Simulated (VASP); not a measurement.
# Pa (I4/mmm) in VASP: further runs

Pa is run at these levels: PBE; tasks: relaxation of cell and atoms, single point.

Program: VASP 6.6.1. These are calculated values, not measurements. Logs are shortened: lines on timing, memory, paths and dates and some standing lists are left out, and cuts for length are marked.

### 1 The cell of the first run

It takes space group I4/mmm (No. 139, tetragonal). The conventional cell has a = 3.925 Å, b = 3.925 Å, c = 3.238 Å, α = 90.00°, β = 90.00°, γ = 90.00°. Within 4.2 Å of Pa (site symmetry 4/mmm) lie 14 Pa at 3.21 to 3.92 Å.

### 2 Relaxation of cell and atoms, PBE

Input file INCAR:

```
ALGO     = Normal         # electronic algorithm
EDIFF    = 1E-7           # SCF threshold, eV
EDIFFG   = -0.005         # ionic threshold
ENCUT    = 600            # plane-wave cutoff, eV
GGA      = PE             # functional
IBRION   = 2              # ionic algorithm
ISIF     = 3              # what is computed and relaxed
ISMEAR   = -1             # smearing method
LASPH    = T              # aspherical terms in the spheres
LCHARG   = F              # write CHGCAR
LREAL    = F              # projectors in reciprocal space
LWAVE    = F              # write WAVECAR
NELM     = 100            # most SCF steps
NSW      = 100            # ionic steps
PREC     = Accurate       # precision mode
SIGMA    = 0.05           # smearing width, eV
```

Input file KPOINTS:

```
k-points
0
Gamma
  13 13 13
```

Input file POSCAR:

```
Pa
1.0
   -1.9625000000      1.9625000000      1.6190000000
    1.9625000000     -1.9625000000      1.6190000000
    1.9625000000      1.9625000000     -1.6190000000
Pa
1
Direct
    0.0000000000      0.0000000000      0.0000000000
```

Potentials or basis: VASP PAW PBE potentials, release 64 (Pa).

Started as:

```bash
$ cat potpaw_PBE.64/Pa/POTCAR > POTCAR
$ mpirun -np 1 vasp_std > vasp.out
```

OUTCAR:

```text
EDIFF = 1E-7
   EDIFFG = -0.005
   ENCUT = 600
   GGA = PE
   IBRION = 2
   ISIF = 3
   ISMEAR = -1
   LASPH = T
   LREAL = F
   NELM = 100
   NSW = 100
   PREC = Accurate

 ion  position               nearest neighbor table
   1  0.000  0.000  0.000-

  LATTYP: Found a body centered tetragonal cell.
 ALAT       =     3.9250000000
 C/A-ratio  =     0.8249681529

  Lattice vectors:

 A1 = (  -1.9625000000,   1.9625000000,   1.6190000000)
 A2 = (   1.9625000000,  -1.9625000000,   1.6190000000)
 A3 = (   1.9625000000,   1.9625000000,  -1.6190000000)

Analysis of symmetry for initial positions (statically):
=====================================================================
 Subroutine PRICEL returns:
 Original cell was already a primitive cell.

 Routine SETGRP: Setting up the symmetry group for a
 body centered tetragonal supercell.

 Subroutine GETGRP returns: Found 16 space group operations
 (whereof 16 operations were pure point group operations)
 out of a pool of 16 trial point group operations.

The static configuration has the point symmetry D_4h.

Analysis of symmetry for dynamics (positions and initial velocities):
=====================================================================
 Subroutine PRICEL returns:
 Original cell was already a primitive cell.

 Routine SETGRP: Setting up the symmetry group for a
 body centered tetragonal supercell.

 Subroutine GETGRP returns: Found 16 space group operations
 (whereof 16 operations were pure point group operations)
 out of a pool of 16 trial point group operations.

The dynamic configuration has the point symmetry D_4h.

 Subroutine INISYM returns: Found 16 space group operations
 (whereof 16 operations are pure point group operations),
 and found     1 'primitive' translations

----------------------------------------------------------------------------------------

                                     Primitive cell

  volume of cell :      24.9417

  direct lattice vectors                    reciprocal lattice vectors
    -1.962500000  1.962500000  1.619000000     0.000000000  0.254777070  0.308832613
     1.962500000 -1.962500000  1.619000000     0.254777070  0.000000000  0.308832613
     1.962500000  1.962500000 -1.619000000     0.254777070  0.254777070  0.000000000

  length of vectors
     3.213094070  3.213094070  3.213094070     0.400361010  0.400361010  0.360309188

  position of ions in fractional coordinates (direct lattice)
     0.000000000  0.000000000  0.000000000

  ion indices of the primitive-cell ions
   primitive index   ion index
                 1           1

----------------------------------------------------------------------------------------

 KPOINTS: k-points

Automatic generation of k-mesh.
 Grid dimensions read from file:
 generate k-points for:   13   13   13

 Generating k-lattice:

  Cartesian coordinates                     Fractional coordinates (reciprocal lattice)
     0.000000000  0.019598236  0.023756355     0.076923077  0.000000000  0.000000000
     0.019598236  0.000000000  0.023756355     0.000000000  0.076923077  0.000000000
     0.019598236  0.019598236  0.000000000     0.000000000  0.000000000  0.076923077

  Length of vectors
     0.030797001  0.030797001  0.027716091

  Shift w.r.t. Gamma in fractional coordinates (k-lattice)
     0.000000000  0.000000000  0.000000000

 Subroutine IBZKPT returns following result:
 ===========================================

 Found    196 irreducible k-points:

 Following reciprocal coordinates:
            Coordinates               Weight
  0.000000  0.000000  0.000000      1.000000
  0.076923  0.000000  0.000000      8.000000
  0.153846  0.000000 -0.000000      8.000000
  0.230769 -0.000000  0.000000      8.000000
  0.307692  0.000000 -0.000000      8.000000
  0.384615  0.000000 -0.000000      8.000000
[... 16 lines left out ...]
  0.384615  0.153846 -0.000000     16.000000
  0.461538  0.153846 -0.000000     16.000000
 [... further k-points ...]
   k-points           NKPTS =    196   k-points in BZ     NKDIM =    196   number of bands    NBANDS=     10
   number of dos      NEDOS =    301   number of ions     NIONS =      1
   total plane-waves  NPLWV =  21952
   dimension x,y,z NGX =    28 NGY =   28 NGZ =   28
   dimension x,y,z NGXF=    56 NGYF=   56 NGZF=   56
   ions per type =               1
   NGX,Y,Z   is equivalent  to a cutoff of  14.49, 14.49, 14.49 a.u.
   NGXF,Y,Z  is equivalent  to a cutoff of  28.97, 28.97, 28.97 a.u.
 SYSTEM =  unknown system
   PREC   = accura    normal or accurate (medium, high low for compatibility)
   ISTART =      0    job   : 0-new  1-cont  2-samecut
   ICHARG =      2    charge: 1-file 2-atom 10-const
   ISPIN  =      1    spin polarized calculation?
   LNONCOLLINEAR =      F non collinear calculations
   LSORBIT =      F    spin-orbit coupling
   LASPH  =      T    aspherical Exc in radial PAW
   ENCUT  =  600.0 eV  44.10 Ry    6.64 a.u.   6.42  6.42  6.42*2*pi/ulx,y,z
   NELM   =    100;   NELMIN=  2; NELMDL= -5     # of ELM steps
   EDIFF  = 0.1E-06   stopping-criterion for ELM
   LREAL  =      F    real-space projection
   EDIFFG = -.5E-02   stopping-criterion for IOM
   NSW    =    100    number of steps for IOM
   IBRION =      2    ionic relax: 0-MD 1-quasi-New 2-CG
   NFREE  =      1    steps in history (QN), initial steepest desc. (CG)
   ISIF   =      3    stress and relaxation
   ISYM   =      2    0-nonsym 1-usesym 2-fastsym
   POTIM  = 0.5000    time-step for ionic-motion
   TEBEG  =    0.0;   TEEND  =   0.0 temperature during run
   PSTRESS=    0.0 pullay stress
   NELECT =      13.0000    total number of electrons
   NUPDOWN=      -1.0000    fix difference up-down
   EMIN   =  10.00;   EMAX   =-10.00  energy-range for DOS
   EFERMI =   0.00;   METHOD = LEGACY
   ISMEAR =    -1;   SIGMA  =   0.05  broadening in eV -4-tet -1-fermi 0-gaus
   EFERMI_NEDOS =   21; number of points for ismear=-14 and -15
   IALGO  =     38    algorithm
   IMIX   =      4    mixing-type and parameters
     AMIX     =   0.40;   BMIX     =  1.00
     AMIX_MAG =   1.60;   BMIX_MAG =  1.00
  volume/ion in A,a.u.               =      24.94       168.31
  Fermi-wavevector in a.u.,A,eV,Ry     =   1.317490  2.489695 23.616708  1.735779
  Thomas-Fermi vector in A             =   2.447527
   LORBIT       =      0    0 simple, 1 ext, 2 COOP (PROOUT), +10 PAW based schemes
   GGA     = PE    functional components
   LHFCALC =     F    Hartree Fock is set to
   AEXX    =    0.0000 exact exchange contribution
   IVDW    =     0    specifies the selected vdW correction
   LEPSILON=     F    determine dielectric tensor
   LRPA    =     F    only Hartree local field effects (RPA)
 conjugate gradient relaxation of ions
 non-spin polarized calculation
  energy-cutoff  :      600.00
  volume of cell :       24.94
 maximum number of plane-waves:       847
 NGX is ok and might be reduce to    28
   NGX = 13   NGY = 13   NGZ = 13

--------------------------------------- Ionic step        1  -------------------------------------------

 number of electron      13.0000000 magnetization

 Free energy of the ion-electron system (eV)
  ---------------------------------------------------
  ext. energy  EPLUGINS =         0.00000000
  ---------------------------------------------------
  free energy    TOTEN  =        -9.39868678 eV

  energy without entropy =       -9.37703996  energy(sigma->0) =       -9.38786337

------------------------ aborting loop because EDIFF is reached ----------------------------------------

  FORCE on cell =-STRESS in cart. coord.  units (eV):
  Direction    XX          YY          ZZ          XY          YZ          ZX
  --------------------------------------------------------------------------------------
  -------------------------------------------------------------------------------------
  Total        0.0975196      0.0975196     -0.3172753      0.0000000     -0.0000000      0.0000000
  in kB        6.2643565      6.2643565    -20.3807712      0.0000000     -0.0000000      0.0000000
  external PRESSURE =      -2.6173527 kB  Pullay stress =       0.0000000 kB

 VOLUME and BASIS-vectors are now :
 -----------------------------------------------------------------------------
  energy-cutoff  :      600.00
  volume of cell :       24.94
      direct lattice vectors                 reciprocal lattice vectors
    -1.962500000  1.962500000  1.619000000     0.000000000  0.254777070  0.308832613
     1.962500000 -1.962500000  1.619000000     0.254777070  0.000000000  0.308832613
     1.962500000  1.962500000 -1.619000000     0.254777070  0.254777070  0.000000000
[... 141 lines left out ...]
 POSITION                                       TOTAL-FORCE (eV/Angst)
 -----------------------------------------------------------------------------------
      1.97195      1.97195      1.60262         0.000000      0.000000      0.000000
 -----------------------------------------------------------------------------------
    total drift:                                0.000000      0.000000      0.000000

  FREE ENERGIE OF THE ION-ELECTRON SYSTEM (eV)
  ---------------------------------------------------
  free  energy   TOTEN  =        -9.4007897894 eV

  energy  without entropy=       -9.3794780817  energy(sigma->0) =       -9.39013394

--------------------------------------- Ionic step        6  -------------------------------------------

 number of electron      13.0000000 magnetization

 Free energy of the ion-electron system (eV)
  ---------------------------------------------------
  ext. energy  EPLUGINS =         0.00000000
  ---------------------------------------------------
  free energy    TOTEN  =        -9.40081426 eV

  energy without entropy =       -9.37947895  energy(sigma->0) =       -9.39014660

 E-fermi :  12.8147     XC(G=0): -12.1712

 val. band max:       12.8093427799   @ k =  -0.2308   0.3846   0.0769
 cond. band min:      12.8260275561   @ k =  -0.2308   0.2308   0.1538
 fundamental gap:      0.0166847762
 Fermi energy:        12.8147198527

 k-point     1 :       0.0000    0.0000    0.0000
  band No.  band energies     occupation
      1     -29.2011      2.00000
      2      -3.7923      2.00000
      3      -3.7923      2.00000
      4      -3.2625      2.00000
      5       8.1850      2.00000
      6      12.4690      1.99802
      7      12.4690      1.99802
      8      12.5689      1.98545
      9      13.4900      0.00000
     10      14.6850      0.00000

 k-point     2 :       0.0769    0.0000    0.0000
  band No.  band energies     occupation
      1     -29.1693      2.00000
      2      -3.9417      2.00000
      3      -3.8679      2.00000
      4      -3.4701      2.00000
      5       8.6213      2.00000
      6      12.2624      1.99997
      7      12.3422      1.99984
      8      12.7806      1.32831
      9      13.4403      0.00001
     10      14.6209      0.00000
[... 274 lines left out ...]
 k-point    24 :       0.4615    0.1538   -0.0000
  band No.  band energies     occupation
      1     -28.6193      2.00000
      2      -7.1804      2.00000
      3      -5.3365      2.00000
      4      -4.3503      2.00000
      5       9.9988      2.00000
      6      11.5910      2.00000
      7      12.9857      0.06335
      8      13.7054      0.00000
      9      13.8222      0.00000
     10      14.6327      0.00000

 [... further k-points ...]
[... 5 lines left out ...]
  --------------------------------------------------------------------------------------
  -------------------------------------------------------------------------------------
  Total        0.0048037      0.0048037     -0.0013735      0.0000000      0.0000000      0.0000000
  in kB        0.3093119      0.3093119     -0.0884374      0.0000000      0.0000000      0.0000000
  external PRESSURE =       0.1767288 kB  Pullay stress =       0.0000000 kB

 VOLUME and BASIS-vectors are now :
 -----------------------------------------------------------------------------
  energy-cutoff  :      600.00
  volume of cell :       24.88
      direct lattice vectors                 reciprocal lattice vectors
    -1.970453200  1.970453200  1.602141584     0.000000000  0.253748732  0.312082281
     1.970453200 -1.970453200  1.602141584     0.253748732  0.000000000  0.312082281
     1.970453200  1.970453200 -1.602141584     0.253748732  0.253748732  0.000000000

 POSITION                                       TOTAL-FORCE (eV/Angst)
 -----------------------------------------------------------------------------------
      0.00000      0.00000      0.00000         0.000000     -0.000000      0.000000
 -----------------------------------------------------------------------------------
    total drift:                                0.000000      0.000000     -0.000000

  FREE ENERGIE OF THE ION-ELECTRON SYSTEM (eV)
  ---------------------------------------------------
  free  energy   TOTEN  =        -9.4008142613 eV

  energy  without entropy=       -9.3794789456  energy(sigma->0) =       -9.39014660

 reached required accuracy - stopping structural energy minimisation
```

It took 2 min on 1 thread of Intel Xeon 6975P-C (Granite Rapids), shared host; peak memory 0.24 GiB.

Results:

- Free energy: -9.4008 eV
- Relaxed volume: 24.88 Å³/atom
- Relaxed cell: a = 3.214 Å, b = 3.214 Å, c = 3.214 Å, α = 104.38°, β = 104.38°, γ = 120.21°
- Space group after relaxing (to 0.1 Å): I4/mmm (No. 139)
- Energy gained by relaxing: 2.1 meV/atom
- Ionic steps: 6
- Pressure after relaxing: 0.0 GPa
- Band gap on the k mesh: zero (an odd number of electrons rules out a gap without spin polarisation)

The path:
```tsv
step	energy change (eV)	largest force (eV/Å)	pressure (GPa)	volume (Å³)
1	0.0000	0.0000	-0.26	24.94
2	-0.0017	0.0000	0.35	24.79
3	-0.0021	0.0000	0.19	24.84
4	-0.0021	0.0000	0.17	24.84
5	-0.0021	0.0000	-0.17	24.93
6	-0.0021	0.0000	0.02	24.88
```

Final structure:
```
CELL_PARAMETERS angstrom
-1.97045 1.97045 1.60214
1.97045 -1.97045 1.60214
1.97045 1.97045 -1.60214
ATOMIC_POSITIONS crystal
Pa 0.00000 0.00000 0.00000
```

Caveat: spin-orbit coupling is left out, which moves the levels of the heavy elements.

### 3 Single point, PBE

This run uses another cell than the first one, of 24.80 Å³/atom.

Input file INCAR:

```
SYSTEM = Pa
  PREC = Accurate
  ENCUT = 520
  EDIFF = 1E-6
  ISMEAR = -1
  SIGMA = 0.05
  LREAL = .FALSE.
  LASPH = .TRUE.
  NELM = 100
  ALGO = Normal
  ISIF = 2
  LWAVE = .FALSE.
  LCHARG = .FALSE.
  GGA = PE
  NBANDS = 12
```

Input file KPOINTS:

```
Automatic mesh
0
G
  13 13 13
  0 0 0
```

Input file POSCAR:

```
Pa
1.0
   -1.9684834591      1.9684834591      1.6000076790
    1.9684834591     -1.9684834591      1.6000076790
    1.9684834591      1.9684834591     -1.6000076790
Pa
1
Direct
    0.0000000000      0.0000000000      0.0000000000
```

Potentials or basis: VASP PAW PBE potentials, release 64 (Pa).

Started as:

```bash
$ cat potpaw_PBE.64/Pa/POTCAR > POTCAR
$ mpirun -np 1 vasp_std > vasp.out
```

Run time: 17 s. Hardware: 1 thread of Intel Xeon 6975P-C (Granite Rapids), shared host; peak memory 0.2 GiB.

Results (log left out):

| Quantity | Value |
| --- | --- |
| Free energy | -9.4004 eV |
| Pressure | 0.3 GPa |
| Band gap on the k mesh | zero (an odd number of electrons rules out a gap without spin polarisation) |

Levels at points of the mesh, in eV from the Fermi level:
```tsv
k point	band 3	band 4	band 5	band 6	band 7	band 8	band 9	band 10
(0.00, 0.00, 0.00)	-16.59	-16.06	-4.63	-0.35	-0.35	-0.25	0.68	1.88
```

Caveat: spin-orbit coupling is left out, which moves the levels of the heavy elements.
